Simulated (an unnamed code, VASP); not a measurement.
## TlPd in two plane-wave programs

Wanted: the spread between two codes on one cell, functional and k mesh. The cell is invented: As first built, before any earlier steps moved the atoms (in the runner's words): it takes the LiTlPd2 structure with some of its atoms replaced by other elements, volume scaled by an estimate. It may not be a known or stable phase. The cell is taken from a series of VASP runs on this material, whose earlier steps may have relaxed, scaled or displaced it; both programs get it as it stands.

Method: plane waves, with VASP 6.6.1 beside it; zone-centre phonons at LDA, in the unnamed code.

## 1. Starting point

The structure is tetragonal, space group P4/mmm (No. 123). The conventional cell has a = 3.164 Å, b = 3.164 Å, c = 3.582 Å, α = 90.00°, β = 90.00°, γ = 90.00°. Tl has 8 Pd at 2.87 Å and 4 Tl at 3.16 Å nearest. Nearest to Pd lie 8 Tl at 2.87 Å and 4 Pd at 3.16 Å. As first built, before any earlier steps moved the atoms (in the runner's words): sites of the LiTlPd2 structure (space group 139) filled with other elements, volume scaled by an estimate. Farther neighbours are not listed.

## 2. The unnamed code: zone-centre phonons, LDA

The unnamed code runs on its default PAW (the set named soft_2) files.

Second derivatives magnify differences that forces hide, and they need a tight electronic threshold.

File input.yaml:

```yaml
crystal:
  lattice:
    - [3.1642738103, 0.0, 0.0]
    - [0.0, 3.1642738103, 0.0]
    - [0.0, 0.0, 3.581671342]
  atoms:
    - { symbol: Tl, position: [0.5, 0.5, 0.0] }
    - { symbol: Pd, position: [0.0, 0.0, 0.5] }
hamiltonian:
  xc: lda
  pseudopotentials: { kind: paw }
kpoints:
  mp_grid: { grid: [6, 6, 6] }
scf:
  occupations: { method: methfessel_paxton, width: 0.2 }
phonons:
  method: dfpt
  qpoints: [[0, 0, 0]]
```

Launch:

```sh
$ dft run input.yaml --threads 4 --pin off --max-ram 9216MiB --backend cpu --events-out ev --progress --plain --runs-dir out
```

Numbers of over 12 decimals in the logs are rounded to 6 here.

The log of the run:

```text
zone centre: on kpoints.mp_grid the ground state, and the responses unless they are solved on pairs of k-points, stand on 64 of the mesh's 216 k-points, reduced under 8 symmetry operations, with k and −k counted as one. Each operation leaves every solved displacement unchanged or reverses it
Engine: dft, aarch64-unknown-linux-gnu
Pseudopotentials: kind: paw
Pseudopotential: Tl, paw, valence charge 13, recommended cutoff 420 eV (normal), Tl.paw
Pseudopotential: Pd, paw, valence charge 18, recommended cutoff 420 eV (normal), Pd.paw
Functional definition: SPW92
  exchange = slater_x
  correlation = pw_c
Crystal: 2 atoms, lattice volume = 35.862 Å³
Basis set: ecut = 420 eV, 683 PW (Γ), exchange–correlation on 48×48×48 points (8 copies of the dense FFT grid, shifted against one another)
Bands: 20, of which v1, the nominal top of the filled ones, is band 16 counted from 1 (15 counted from 0)
Symmetry: 16 space group operations
k-points: 64 of 216 (irreducible under 8 space group operations)
Non-local potential: Tl, projectors of the file, l = 0: 2, l = 1: 2, l = 2: 2, l = 3: 1
Non-local potential: Pd, projectors of the file, l = 0: 2, l = 1: 2, l = 2: 2, l = 3: 1
PAW form: soft (Blöchl's): semilocal exchange-correlation on the pseudo side does not see the compensation charge
PAW frozen core: Tl, regenerated for the run's functional, and the local potential with it (the file was generated under x = pbe(κ = 0.804, μ = 0.219515), c = pbe(β = 0.066725))
PAW frozen core: Pd, regenerated for the run's functional, and the local potential with it (the file was generated under x = pbe(κ = 0.804, μ = 0.219515), c = pbe(β = 0.066725))
PAW one-centre angular grid: Tl, 590 points (default); XC on 64 Gauss nodes
PAW one-centre angular grid: Pd, 590 points (default); XC on 64 Gauss nodes
Initial density: superposition of atomic densities (neutral atoms: chi_scale 0, normalization atom), corrected by the library's trained network
Initial wavefunctions: pseudopotential atomic-orbital guess
Functional: x = slater, c = lda
SCF iter   1: F=—  HF=-17991.481808 eV  |F-HF|=—  |Δ(HF+E_count)|=         —  Δρ=1.02e-2  dr2=3.67e-2  ethr=1.77e-3  ⟨swp⟩=5.0  Hψ=5453  notcnv=0
preconditioner: auto → Kerker (q_TF=auto, 2.663 Å⁻¹)  [metal: Δε(μ)=0.047 eV  Ē_g=13.311 eV  σ=0.200 eV  W_gap=0.20  n_scr=14 (ndim 8)  ℏωp=29.7 eV  f_vac=0.000  D(μ)=0.65/eV (n_scr^D=2)]
SCF iter   2: F=—  HF=-17991.474817 eV  |F-HF|=—  |Δ(HF+E_count)|=   6.99e-3  S|Δr|=    0.00e0  Δρ=3.14e-3  dr2=1.40e-3  ethr=1.18e-4  ⟨swp⟩=2.4  Hψ=2233  notcnv=0
SCF iter   3: F=—  HF=-17991.474431 eV  |F-HF|=—  |Δ(HF+E_count)|=   3.86e-4  S|Δr|=    0.00e0  Δρ=1.43e-3  dr2=3.25e-4  ethr=4.53e-6  ⟨swp⟩=2.5  Hψ=2015  notcnv=0
SCF iter   4: F=—  HF=-17991.474338 eV  |F-HF|=—  |Δ(HF+E_count)|=   9.24e-5  S|Δr|=    0.00e0  Δρ=1.97e-4  dr2=1.28e-5  ethr=1.05e-6  ⟨swp⟩=2.6  Hψ=2142  notcnv=0
SCF iter   5: F=—  HF=-17991.474334 eV  |F-HF|=—  |Δ(HF+E_count)|=   4.06e-6  S|Δr|=    0.00e0  Δρ=4.02e-5  dr2=8.30e-7  ethr=4.12e-8  ⟨swp⟩=2.3  Hψ=1685  notcnv=0
SCF iter   6: F=—  HF=-17991.474339 eV  |F-HF|=—  |Δ(HF+E_count)|=   4.48e-6  S|Δr|=    0.00e0  Δρ=9.61e-6  dr2=3.23e-8  ethr=2.68e-9  ⟨swp⟩=2.1  Hψ=1800  notcnv=0
SCF iter   7: F=—  HF=-17991.474339 eV  |F-HF|=—  |Δ(HF+E_count)|=   1.85e-9  S|Δr|=    0.00e0  Δρ=2.24e-6  dr2=2.24e-9  ethr=1.04e-10  ⟨swp⟩=2.5  Hψ=1947  notcnv=0
SCF iter   8: F=—  HF=-17991.474339 eV  |F-HF|=—  |Δ(HF+E_count)|=  5.82e-10  S|Δr|=    0.00e0  Δρ=6.79e-7  dr2=2.41e-10  ethr=7.22e-12  ⟨swp⟩=2.2  Hψ=1825  notcnv=0
SCF iter   9: F=—  HF=-17991.474339 eV  |F-HF|=—  |Δ(HF+E_count)|=  6.91e-11  S|Δr|=    0.00e0  Δρ=1.65e-7  dr2=1.44e-11  ethr=1.00e-12  ⟨swp⟩=2.6  Hψ=1904  notcnv=0
SCF iter  10: F=-17991.474339 eV  HF=-17991.474339 eV  |F-HF|=7.28e-12  |Δ(HF+E_count)|=    0.00e0  S|Δr|=    0.00e0  Δρ=3.16e-8  dr2=4.71e-13  ethr=1.00e-12  ⟨swp⟩=5.6  Hψ=5042  notcnv=0
SCF 1 converged in 10 iterations: F = -17991.474339 eV  dr2 = 4.71e-13
  greatest PAW one-centre occupation: 0.998 electrons in one spin orbital (limit 2), on the Pd atom at site 1 (counted from 0), in its partial waves of l = 0
DFPT response loops at Γ: preconditioner auto → Kerker (q_TF=auto, 2.663 Å⁻¹) (partly filled bands, converged f_vac=0.000); β = 1.00, the filter's whole step (`scf.mixing.beta` (0.50) is not read by the response loops under this deck's `scf.mixing.preconditioner`; to damp them name `kerker` or `kerker_dos`, under which they read `scf.mixing.beta`, and type it under 1.00, their step now; both keys bind the ground state too); Broyden in place of MSR1
SCF converged after 10 iterations
Stability not checked: this state was not tested for a lower state beside it, because cold or Methfessel-Paxton smearing, or corrected tetrahedra, fill the levels in a way that the test cannot read (fill_not_monotonic; see scf.lower_state_search)
Free energy (F): -17991.474339 eV
Harris-Foulkes:  -17991.474339 eV  (|F-HF|=7.28e-12)
Internal energy: -17991.473794 eV  (E = F + TS)
E sigma→0 (E₀):  -17991.474202 eV
Entropy (-TS):   -0.000545 eV (-0.273 meV/atom)
Fermi energy:    17.053594 eV
--- Per-component energies (eV) ---
  E_band       = -104.095432
  E_kinetic    = 854.037862
  E_local      = -2719.761400  (includes V_loc(G=0)·N_el)
  E_nonlocal   = 545.781828
  E_hartree    = 1092.685472
  E_xc         = -396.579076
  E_vxc        = -354.733830  (∫ρ·V_xc dr)
  E_paw        = -13496.107252  (= ΣΔE_a)
  E_vpaw       = -614.791082  (= ΣTr[D̂ρ^β])
  E_aug_tail   = 0.000226  (compensation charges beyond the density's cutoff)
  E_ewald      = -3872.070626
  E_core_change = 0.539173  (= ΣΔE_core)
  E_smearing   = -0.000545  (= −TS)
  E_closure    = 0.000000  (closes the sum)
  Σ components = -17991.474339   (vs F -17991.474339, Δ=0.00e0)
--- Band table (eV; the first three rows and the last of 64) ---
  k-point 0: bands = [... 12 lower, 14.9024, 14.9024, 15.1082, 19.1540, 22.4057, 22.4057, 23.9763, 28.9697]
  k-point 1: bands = [... 12 lower, 14.6722, 14.6722, 15.0764, 17.2042, 23.1723, 23.1723, 26.3917, 29.1053]
  k-point 2: bands = [... 12 lower, 14.2762, 14.2762, 15.0130, 15.4372, 25.1086, 25.1086, 27.9733, 29.4989]
  k-point 63: bands = [... 12 lower, 14.8498, 15.1883, 15.6789, 20.9609, 20.9609, 21.6832, 21.6832, 22.0084]
--- Phonons (Γ-DFPT): 4 representative perturbations + reference, on 64 of 216 k-points (Σ response iterations 14) ---
  k mesh reduced under 8 symmetry operations, with k and −k counted as one. Each operation leaves every solved displacement unchanged or reverses it
  ASR residual: 2.879e-5 → 0.000e0 eV/Å²; symmetrization residual: 2.508e-5 eV/Å²
  ASR residual per site (eV/Å²): 1.97e-5 2.88e-5
  Γ frequencies (cm⁻¹): 0.00 0.00 0.00 109.28 109.28 132.23
  non-analytic LO–TO correction: not included (Born effective charges unavailable; polar crystals: no LO–TO splitting at Γ)
--- Phonons (arbitrary-q DFPT): 1 explicit q-point ---
  q = [0, 0, 0] (of the zone-centre solve; hermiticity 1.11e-5, symmetrization 2.09e-13): -0.00 0.00 0.00 109.28 109.28 132.23
  sum rule: each row above includes the acoustic sum rule's correction from the zone centre's row sums; it moved no ω² by more than (0.27 cm⁻¹)²
```

It took 4.6 s on 4 threads of Arm Neoverse V2, shared host; peak memory 0.43 GiB.

(Part 1 of 2 ends here.)

[Lines on the potential files, build, host, timing and source positions are cut from VASP's logs without a mark.]

[Logs are printed without paths, hosts, clocks, repeated set-up lines and the standing remarks that a program may print on its own settings, such as how far it seeks lower states.]

[Hosts, paths, dates, database ids (printed as entryN), source tags and the programs' standing remarks are cut or masked in the printed files.]
